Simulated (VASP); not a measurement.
# Li6VO5F (P1) in VASP: electric field gradients with r2SCAN

Aim: the electric field gradients of Li6VO5F with r2SCAN.

Everything below comes from runs of VASP 6.6.1. Logs are shortened: lines on timing, memory, paths and dates and some standing lists are left out, and cuts for length are marked.

## (1) The cell of the first run

The typed cell holds 26 atoms: a = 5.557 Å, b = 5.617 Å, c = 10.729 Å, α = 89.82°, β = 89.92°, γ = 60.43°.

## (2) Electric field gradients, r2SCAN

The input, POSCAR:

```
Li6VO5F
1.0
    5.5570690000      0.0000000000      0.0000000000
    2.7720220000      4.8857720000      0.0000000000
    0.0157950000      0.0299540000     10.7285130000
Li V O F
12 2 10 2
Direct
    0.6391240000      0.3223510000      0.2568480000
    0.3532070000      0.3277900000      0.5714730000
    0.3195340000      0.3290620000      0.0885200000
    0.0250360000      0.7038000000      0.2384950000
    0.3537440000      0.9856290000      0.2531040000
    0.0145900000      0.3801480000      0.3642190000
    0.6779360000      0.9570770000      0.7590500000
    0.0128490000      0.3383520000      0.7499920000
    0.6645140000      0.6573490000      0.5889630000
    0.6771020000      0.6608180000      0.0716390000
    0.6184660000      0.3922970000      0.8638310000
    0.2921050000      0.7245500000      0.7391360000
    0.0058040000      0.9976720000      0.9991630000
    0.9982940000      0.9960530000      0.4995560000
    0.9945350000      0.0208490000      0.3352240000
    0.7085020000      0.9942300000      0.5573600000
    0.2880290000      0.7042830000      0.5522190000
    0.3029850000      0.3410370000      0.2664960000
    0.9984380000      0.7104590000      0.0522350000
    0.0111350000      0.2916260000      0.5471900000
    0.6585500000      0.6413010000      0.7668230000
    0.7037750000      0.2973890000      0.0471850000
    0.3031060000      0.9862800000      0.0560000000
    0.9820480000      0.0206700000      0.8348460000
    0.3549350000      0.3360020000      0.7659460000
    0.6940300000      0.6443020000      0.2662930000
```

The input, INCAR.step1:

```
PREC = Accurate
ENCUT = 520
ISMEAR = -1
SIGMA = 0.02
LREAL = Auto
LASPH = T
NELM = 100
NBANDS = 87
GGA = PE
ALGO = Normal
EDIFF = 1E-4
LWAVE = T
LCHARG = F
```

The input, INCAR.step2:

```
PREC = Accurate
ENCUT = 520
EDIFF = 1E-8
ISMEAR = -1
SIGMA = 0.02
LREAL = Auto
LASPH = T
NELM = 100
ALGO = Normal
ISIF = 2
LWAVE = F
LCHARG = F
METAGGA = R2SCAN
LMIXTAU = T
LEFG = T
NBANDS = 87
ISTART = 1
```

The input, KPOINTS:

```
regular mesh
0
Gamma
  4 4 2
```

Potentials or basis: VASP PAW PBE potentials, release 64 (Li_sv, V_sv, O, F).

Command:

```console
$ cat potpaw_PBE.64/Li_sv/POTCAR potpaw_PBE.64/V_sv/POTCAR potpaw_PBE.64/O/POTCAR potpaw_PBE.64/F/POTCAR > POTCAR
$ cp INCAR.step1 INCAR
$ mpirun -np 1 vasp_std > vasp.out
$ cp INCAR.step2 INCAR
$ mpirun -np 1 vasp_std > vasp.out
```

OUTCAR:

```text
PREC = Accurate
   ENCUT = 520
   EDIFF = 1E-8
   ISMEAR = -1
   LREAL = Auto
   LASPH = T
   NELM = 100
   ISIF = 2
   METAGGA = R2SCAN
   ISTART = 1

 ion  position               nearest neighbor table
   1  0.639  0.322  0.257-  18 1.82  26 1.98  15 2.04  22 2.27   3 2.52   6 2.54
   2  0.353  0.328  0.571-  16 1.94  17 1.97  20 2.03  25 2.09
   3  0.320  0.329  0.089-  18 1.91  23 2.00  19 2.04  22 2.10   4 2.51   1 2.52   5 2.55
   4  0.025  0.704  0.238-  18 1.88  15 2.00  19 2.00  26 2.05   6 2.28   3 2.51
   5  0.354  0.986  0.253-  18 1.88  26 1.92  15 2.10  23 2.13   6 2.40   3 2.55
   6  0.015  0.380  0.364-  18 1.83  26 1.97  20 2.03  15 2.10   4 2.28   5 2.40   1 2.54  14 2.64

   7  0.678  0.957  0.759-  21 1.83  25 2.00  24 2.06  16 2.19   9 2.51  11 2.56
   8  0.013  0.338  0.750-  21 1.87  25 1.90  24 2.08  20 2.19  11 2.39   9 2.55
   9  0.665  0.657  0.589-  21 1.91  17 2.01  16 2.05  20 2.06  12 2.50   7 2.51   8 2.55
  10  0.677  0.661  0.072-  19 1.95  23 1.98  22 1.99  26 2.09
  11  0.618  0.392  0.864-  21 1.84  25 1.95  22 2.03  24 2.09  12 2.28   8 2.39   7 2.56  13 2.63

  12  0.292  0.725  0.739-  21 1.87  24 1.99  17 2.01  25 2.05  11 2.28   9 2.50
  13  0.006  0.998  0.999-  19 1.73  23 1.73  24 1.77  22 1.77  11 2.63
  14  0.998  0.996  0.500-  17 1.73  16 1.73  15 1.77  20 1.77   6 2.64
  15  0.995  0.021  0.335-  14 1.77   4 2.00   1 2.04   5 2.10   6 2.10
  16  0.709  0.994  0.557-  14 1.73   2 1.94   9 2.05   7 2.19
  17  0.288  0.704  0.552-  14 1.73   2 1.97  12 2.01   9 2.01
  18  0.303  0.341  0.266-   1 1.82   6 1.83   4 1.88   5 1.88   3 1.91
  19  0.998  0.710  0.052-  13 1.73  10 1.95   4 2.00   3 2.04
  20  0.011  0.292  0.547-  14 1.77   6 2.03   2 2.03   9 2.06   8 2.19
  21  0.659  0.641  0.767-   7 1.83  11 1.84   8 1.87  12 1.87   9 1.91
  22  0.704  0.297  0.047-  13 1.77  10 1.99  11 2.03   3 2.10   1 2.27
  23  0.303  0.986  0.056-  13 1.73  10 1.98   3 2.00   5 2.13
  24  0.982  0.021  0.835-  13 1.77  12 1.99   7 2.06   8 2.08  11 2.09
  25  0.355  0.336  0.766-   8 1.90  11 1.95   7 2.00  12 2.05   2 2.09
  26  0.694  0.644  0.266-   5 1.92   6 1.97   1 1.98   4 2.05  10 2.09

  LATTYP: Found a triclinic cell.
 ALAT       =     5.6173725179
 B/A-ratio  =     0.9892648177
 C/A-ratio  =     1.9098905064
 COS(alpha) =     0.0014722377
 COS(beta)  =     0.0031548698
 COS(gamma) =     0.4934730590

  Lattice vectors:

 A1 = (  -2.7720220000,  -4.8857720000,   0.0000000000)
 A2 = (  -5.5570690000,   0.0000000000,   0.0000000000)
 A3 = (  -0.0157950000,  -0.0299540000, -10.7285130000)

Analysis of symmetry for initial positions (statically):
=====================================================================
 Subroutine PRICEL returns:
 Original cell was already a primitive cell.

 Routine SETGRP: Setting up the symmetry group for a
 triclinic supercell.

 Subroutine GETGRP returns: Found  1 space group operations
 (whereof  1 operations were pure point group operations)
 out of a pool of  2 trial point group operations.

The static configuration has the point symmetry C_1 .

Analysis of symmetry for dynamics (positions and initial velocities):
=====================================================================
 Subroutine PRICEL returns:
 Original cell was already a primitive cell.

 Routine SETGRP: Setting up the symmetry group for a
 triclinic supercell.

 Subroutine GETGRP returns: Found  1 space group operations
 (whereof  1 operations were pure point group operations)
 out of a pool of  2 trial point group operations.

The dynamic configuration has the point symmetry C_1 .

 Subroutine INISYM returns: Found  1 space group operations
 (whereof  1 operations are pure point group operations),
 and found     1 'primitive' translations

----------------------------------------------------------------------------------------

                                     Primitive cell

  volume of cell :     291.2853

  direct lattice vectors                    reciprocal lattice vectors
     5.557069000  0.000000000  0.000000000     0.179950978 -0.102098106  0.000020126
     2.772022000  4.885772000  0.000000000     0.000000000  0.204675945 -0.000571455
     0.015795000  0.029954000 10.728513000     0.000000000  0.000000000  0.093209562
[... 138 lines left out ...]
   NELECT =     136.0000    total number of electrons
   NUPDOWN=      -1.0000    fix difference up-down
   EMIN   =  10.00;   EMAX   =-10.00  energy-range for DOS
   EFERMI =   0.00;   METHOD = LEGACY
   ISMEAR =    -1;   SIGMA  =   0.02  broadening in eV -4-tet -1-fermi 0-gaus
   EFERMI_NEDOS =   21; number of points for ismear=-14 and -15
   IALGO  =     38    algorithm
   IMIX   =      4    mixing-type and parameters
     AMIX     =   0.40;   BMIX     =  1.00
     AMIX_MAG =   1.60;   BMIX_MAG =  1.00
  volume/ion in A,a.u.               =      11.20        75.60
  Fermi-wavevector in a.u.,A,eV,Ry     =   1.270033  2.400014 21.945973  1.612983
  Thomas-Fermi vector in A             =   2.403042
   LORBIT       =      0    0 simple, 1 ext, 2 COOP (PROOUT), +10 PAW based schemes
   METAGGA = R2SCAN    functional components
   LHFCALC =     F    Hartree Fock is set to
   AEXX    =    0.0000 exact exchange contribution
   IVDW    =     0    specifies the selected vdW correction
   LEPSILON=     F    determine dielectric tensor
   LRPA    =     F    only Hartree local field effects (RPA)
 non-spin polarized calculation
  energy-cutoff  :      520.00
  volume of cell :      291.29
 maximum number of plane-waves:      7874
 NGX is ok and might be reduce to    42
   NGX = 21   NGY = 21   NGZ = 39

 number of electron     136.0000030 magnetization

 Free energy of the ion-electron system (eV)
  ---------------------------------------------------
  ext. energy  EPLUGINS =         0.00000000
  ---------------------------------------------------
  free energy    TOTEN  =      -186.68201391 eV

  energy without entropy =     -186.68201391  energy(sigma->0) =     -186.68201391

 E-fermi :   1.3173     XC(G=0):  -9.4250

 val. band max:        0.8475035805   @ k =   0.0000   0.0000   0.0000
 cond. band min:       3.1476810612   @ k =   0.0000   0.5000  -0.0000
 fundamental gap:      2.3001774807
 Fermi energy:         1.3172647132

 k-point     1 :       0.0000    0.0000    0.0000
  band No.  band energies     occupation
      1     -66.8899      2.00000
      2     -66.8824      2.00000
      3     -44.6454      2.00000
      4     -44.6222      2.00000
      5     -44.2160      2.00000
      6     -44.1944      2.00000
[... 1649 lines left out ...]
     79       7.2019      0.00000
     80       7.3522      0.00000
 [bands above 80 left out]

------------------------ aborting loop because EDIFF is reached ----------------------------------------

  FORCE on cell =-STRESS in cart. coord.  units (eV):
  Direction    XX          YY          ZZ          XY          YZ          ZX
  --------------------------------------------------------------------------------------
  -------------------------------------------------------------------------------------
  Total       -9.9354960    -10.0750548     -9.4280090      0.1034847      0.5399330      0.0602038
  in kB      -54.6489242    -55.4165496    -51.8575571      0.5692044      2.9698326      0.3311434
  external PRESSURE =     -53.9743436 kB  Pullay stress =       0.0000000 kB

 VOLUME and BASIS-vectors are now :
 -----------------------------------------------------------------------------
  energy-cutoff  :      520.00
  volume of cell :      291.29
      direct lattice vectors                 reciprocal lattice vectors
     5.557069000  0.000000000  0.000000000     0.179950978 -0.102098106  0.000020126
     2.772022000  4.885772000  0.000000000     0.000000000  0.204675945 -0.000571455
     0.015795000  0.029954000 10.728513000     0.000000000  0.000000000  0.093209562

 POSITION                                       TOTAL-FORCE (eV/Angst)
 -----------------------------------------------------------------------------------
      4.44928      1.58263      2.75560        -0.161693      0.066052      0.015004
      2.88046      1.61863      6.13106        -0.006165     -0.001179      0.000074
      2.68924      1.61037      0.94969        -0.042304     -0.015387      0.195176
      2.09384      3.44575      2.55870         0.040243     -0.126748     -0.019730
      4.70196      4.82314      2.71543         0.077383      0.075128      0.013798
      1.14061      1.86823      3.90753         0.029092      0.002285     -0.173753
[... 18 lines left out ...]
      2.91590      1.66457      8.21746         0.046691      0.003452     -0.101124
      5.64700      3.15589      2.85693         0.043985     -0.045920     -0.101962
 -----------------------------------------------------------------------------------
    total drift:                               -0.079926      0.121841      0.136499

  FREE ENERGIE OF THE ION-ELECTRON SYSTEM (eV)
  ---------------------------------------------------
  free  energy   TOTEN  =      -186.6820139134 eV

  energy  without entropy=     -186.6820139134  energy(sigma->0) =     -186.68201391

 Electric field gradients (V/A^2)
---------------------------------------------------------------------
 ion       V_xx      V_yy      V_zz      V_xy      V_xz      V_yz
---------------------------------------------------------------------
   1      -1.648     0.443     1.205     0.149     0.616     0.282
   2      -0.015    -0.476     0.491     0.050    -0.133    -0.046
   3       0.607     0.404    -1.011    -0.073     0.183    -0.134
   4       0.520    -1.331     0.811     0.813    -0.783    -0.320
   5       0.239    -1.309     1.070    -0.686    -0.312     0.173
   6      -0.921     1.499    -0.578     0.661     0.788    -0.158
[... 18 lines left out ...]
  25      -5.158     3.349     1.809    -1.228    16.681     1.220
  26      -0.995    -0.411     1.406     3.365     8.861   -13.472
---------------------------------------------------------------------

 Electric field gradients after diagonalization (V/A^2)
 (convention: |V_zz| > |V_xx| > |V_yy|)
----------------------------------------------------------------------
 ion       V_xx      V_yy      V_zz     asymmetry (V_yy - V_xx)/ V_zz
----------------------------------------------------------------------
   1       1.428     0.351    -1.779       0.605
   2      -0.483    -0.045     0.528       0.830
   3       0.659     0.384    -1.042       0.264
   4      -1.637    -0.026     1.664       0.968
   5       1.239     0.331    -1.570       0.578
   6       1.668     0.008    -1.676       0.991
[... 18 lines left out ...]
  25      15.369     3.481   -18.850       0.631
  26      15.272     2.263   -17.535       0.742
----------------------------------------------------------------------

           NMR quadrupolar parameters

 Cq : quadrupolar parameter    Cq=e*Q*V_zz/h
 eta: asymmetry parameters     (V_yy - V_xx)/ V_zz
 Q  : nuclear electric quadrupole moment in mb (millibarn)
----------------------------------------------------------------------
 ion       Cq(MHz)       eta       Q (mb)
----------------------------------------------------------------------
   1      -0.004       0.605       1.000
   2       0.001       0.830       1.000
   3      -0.003       0.264       1.000
   4       0.004       0.968       1.000
   5      -0.004       0.578       1.000
   6      -0.004       0.991       1.000
[... 18 lines left out ...]
  25      -0.046       0.631       1.000
  26      -0.042       0.742       1.000
----------------------------------------------------------------------
```

Wall time 47 min (1 thread of Intel Xeon 6975P-C (Granite Rapids), shared host); peak memory 0.59 GiB.

Results:

| Property | Result |
| --- | --- |
| Free energy | -186.6820 eV |
| Largest force | 0.878 eV/Å |
| Band gap on the k mesh | 2.30 eV (least direct gap 2.32 eV) |
| Largest electric field gradient by atom | Li -1.8, +0.5, -1.0, +1.7, -1.6, -1.7, -1.9, -1.1, +0.6 (each value once); V +27.3, +27.8; O +23.8, +16.9, +17.7, -13.4, -18.2, +24.8, -12.9, +23.9, +17.6, +24.0; F -18.9, -17.5 V/Å² |

Forces on the atoms (eV/Å):
```
Li  -0.162  0.066  0.015
Li  -0.006 -0.001  0.000
Li  -0.042 -0.015  0.195
Li   0.040 -0.127 -0.020
Li   0.077  0.075  0.014
Li   0.029  0.002 -0.174
Li  -0.101 -0.103 -0.011
Li  -0.004  0.111  0.056
Li  -0.004  0.026  0.186
Li   0.005  0.011  0.008
Li   0.012 -0.055 -0.189
Li   0.108 -0.053  0.028
V   -0.061  0.033 -0.035
V    0.069  0.017 -0.033
O    0.020  0.018  0.875
O    0.833  0.012 -0.243
O   -0.379  0.720 -0.210
O   -0.057  0.011 -0.092
O    0.420  0.699 -0.200
O   -0.418 -0.684 -0.256
O   -0.056 -0.057 -0.094
O    0.407 -0.706 -0.279
O   -0.824  0.029 -0.216
O    0.002  0.013  0.878
F    0.047  0.003 -0.101
F    0.044 -0.046 -0.102
```

Electric field gradients, principal values (V/Å²):
```tsv
atom	least	middle	greatest (by size)
1 Li	0.351	1.428	-1.779
2 Li	-0.045	-0.483	0.528
3 Li	0.384	0.659	-1.042
4 Li	-0.026	-1.637	1.664
5 Li	0.331	1.239	-1.570
6 Li	0.008	1.668	-1.676
7 Li	0.517	1.336	-1.853
8 Li	0.353	1.238	-1.592
9 Li	0.502	0.573	-1.075
10 Li	-0.250	-0.386	0.636
11 Li	0.048	1.672	-1.720
12 Li	-0.156	-1.573	1.730
13 V	-4.230	-23.034	27.263
14 V	-5.663	-22.150	27.813
15 O	-5.393	-18.380	23.772
16 O	-1.052	-15.863	16.915
17 O	-0.839	-16.907	17.746
18 O	2.774	10.648	-13.423
19 O	0.230	18.017	-18.247
20 O	-5.594	-19.182	24.776
21 O	2.326	10.599	-12.926
22 O	-6.044	-17.837	23.881
23 O	-3.692	-13.884	17.576
24 O	-6.627	-17.393	24.019
25 F	3.481	15.369	-18.850
26 F	2.263	15.272	-17.535
```

Caveat: the cutoff is under 1.25 times the usual one of these potentials, so pressure, stress and relaxed cells hold a basis-set (Pulay) error; without QUAD_EFG the Cq values of the log hold for a quadrupole moment of 1 mb, not for the nuclei; the PAW data sets were made with another functional, which shifts forces and pressure a little. A k mesh can miss the band edges.
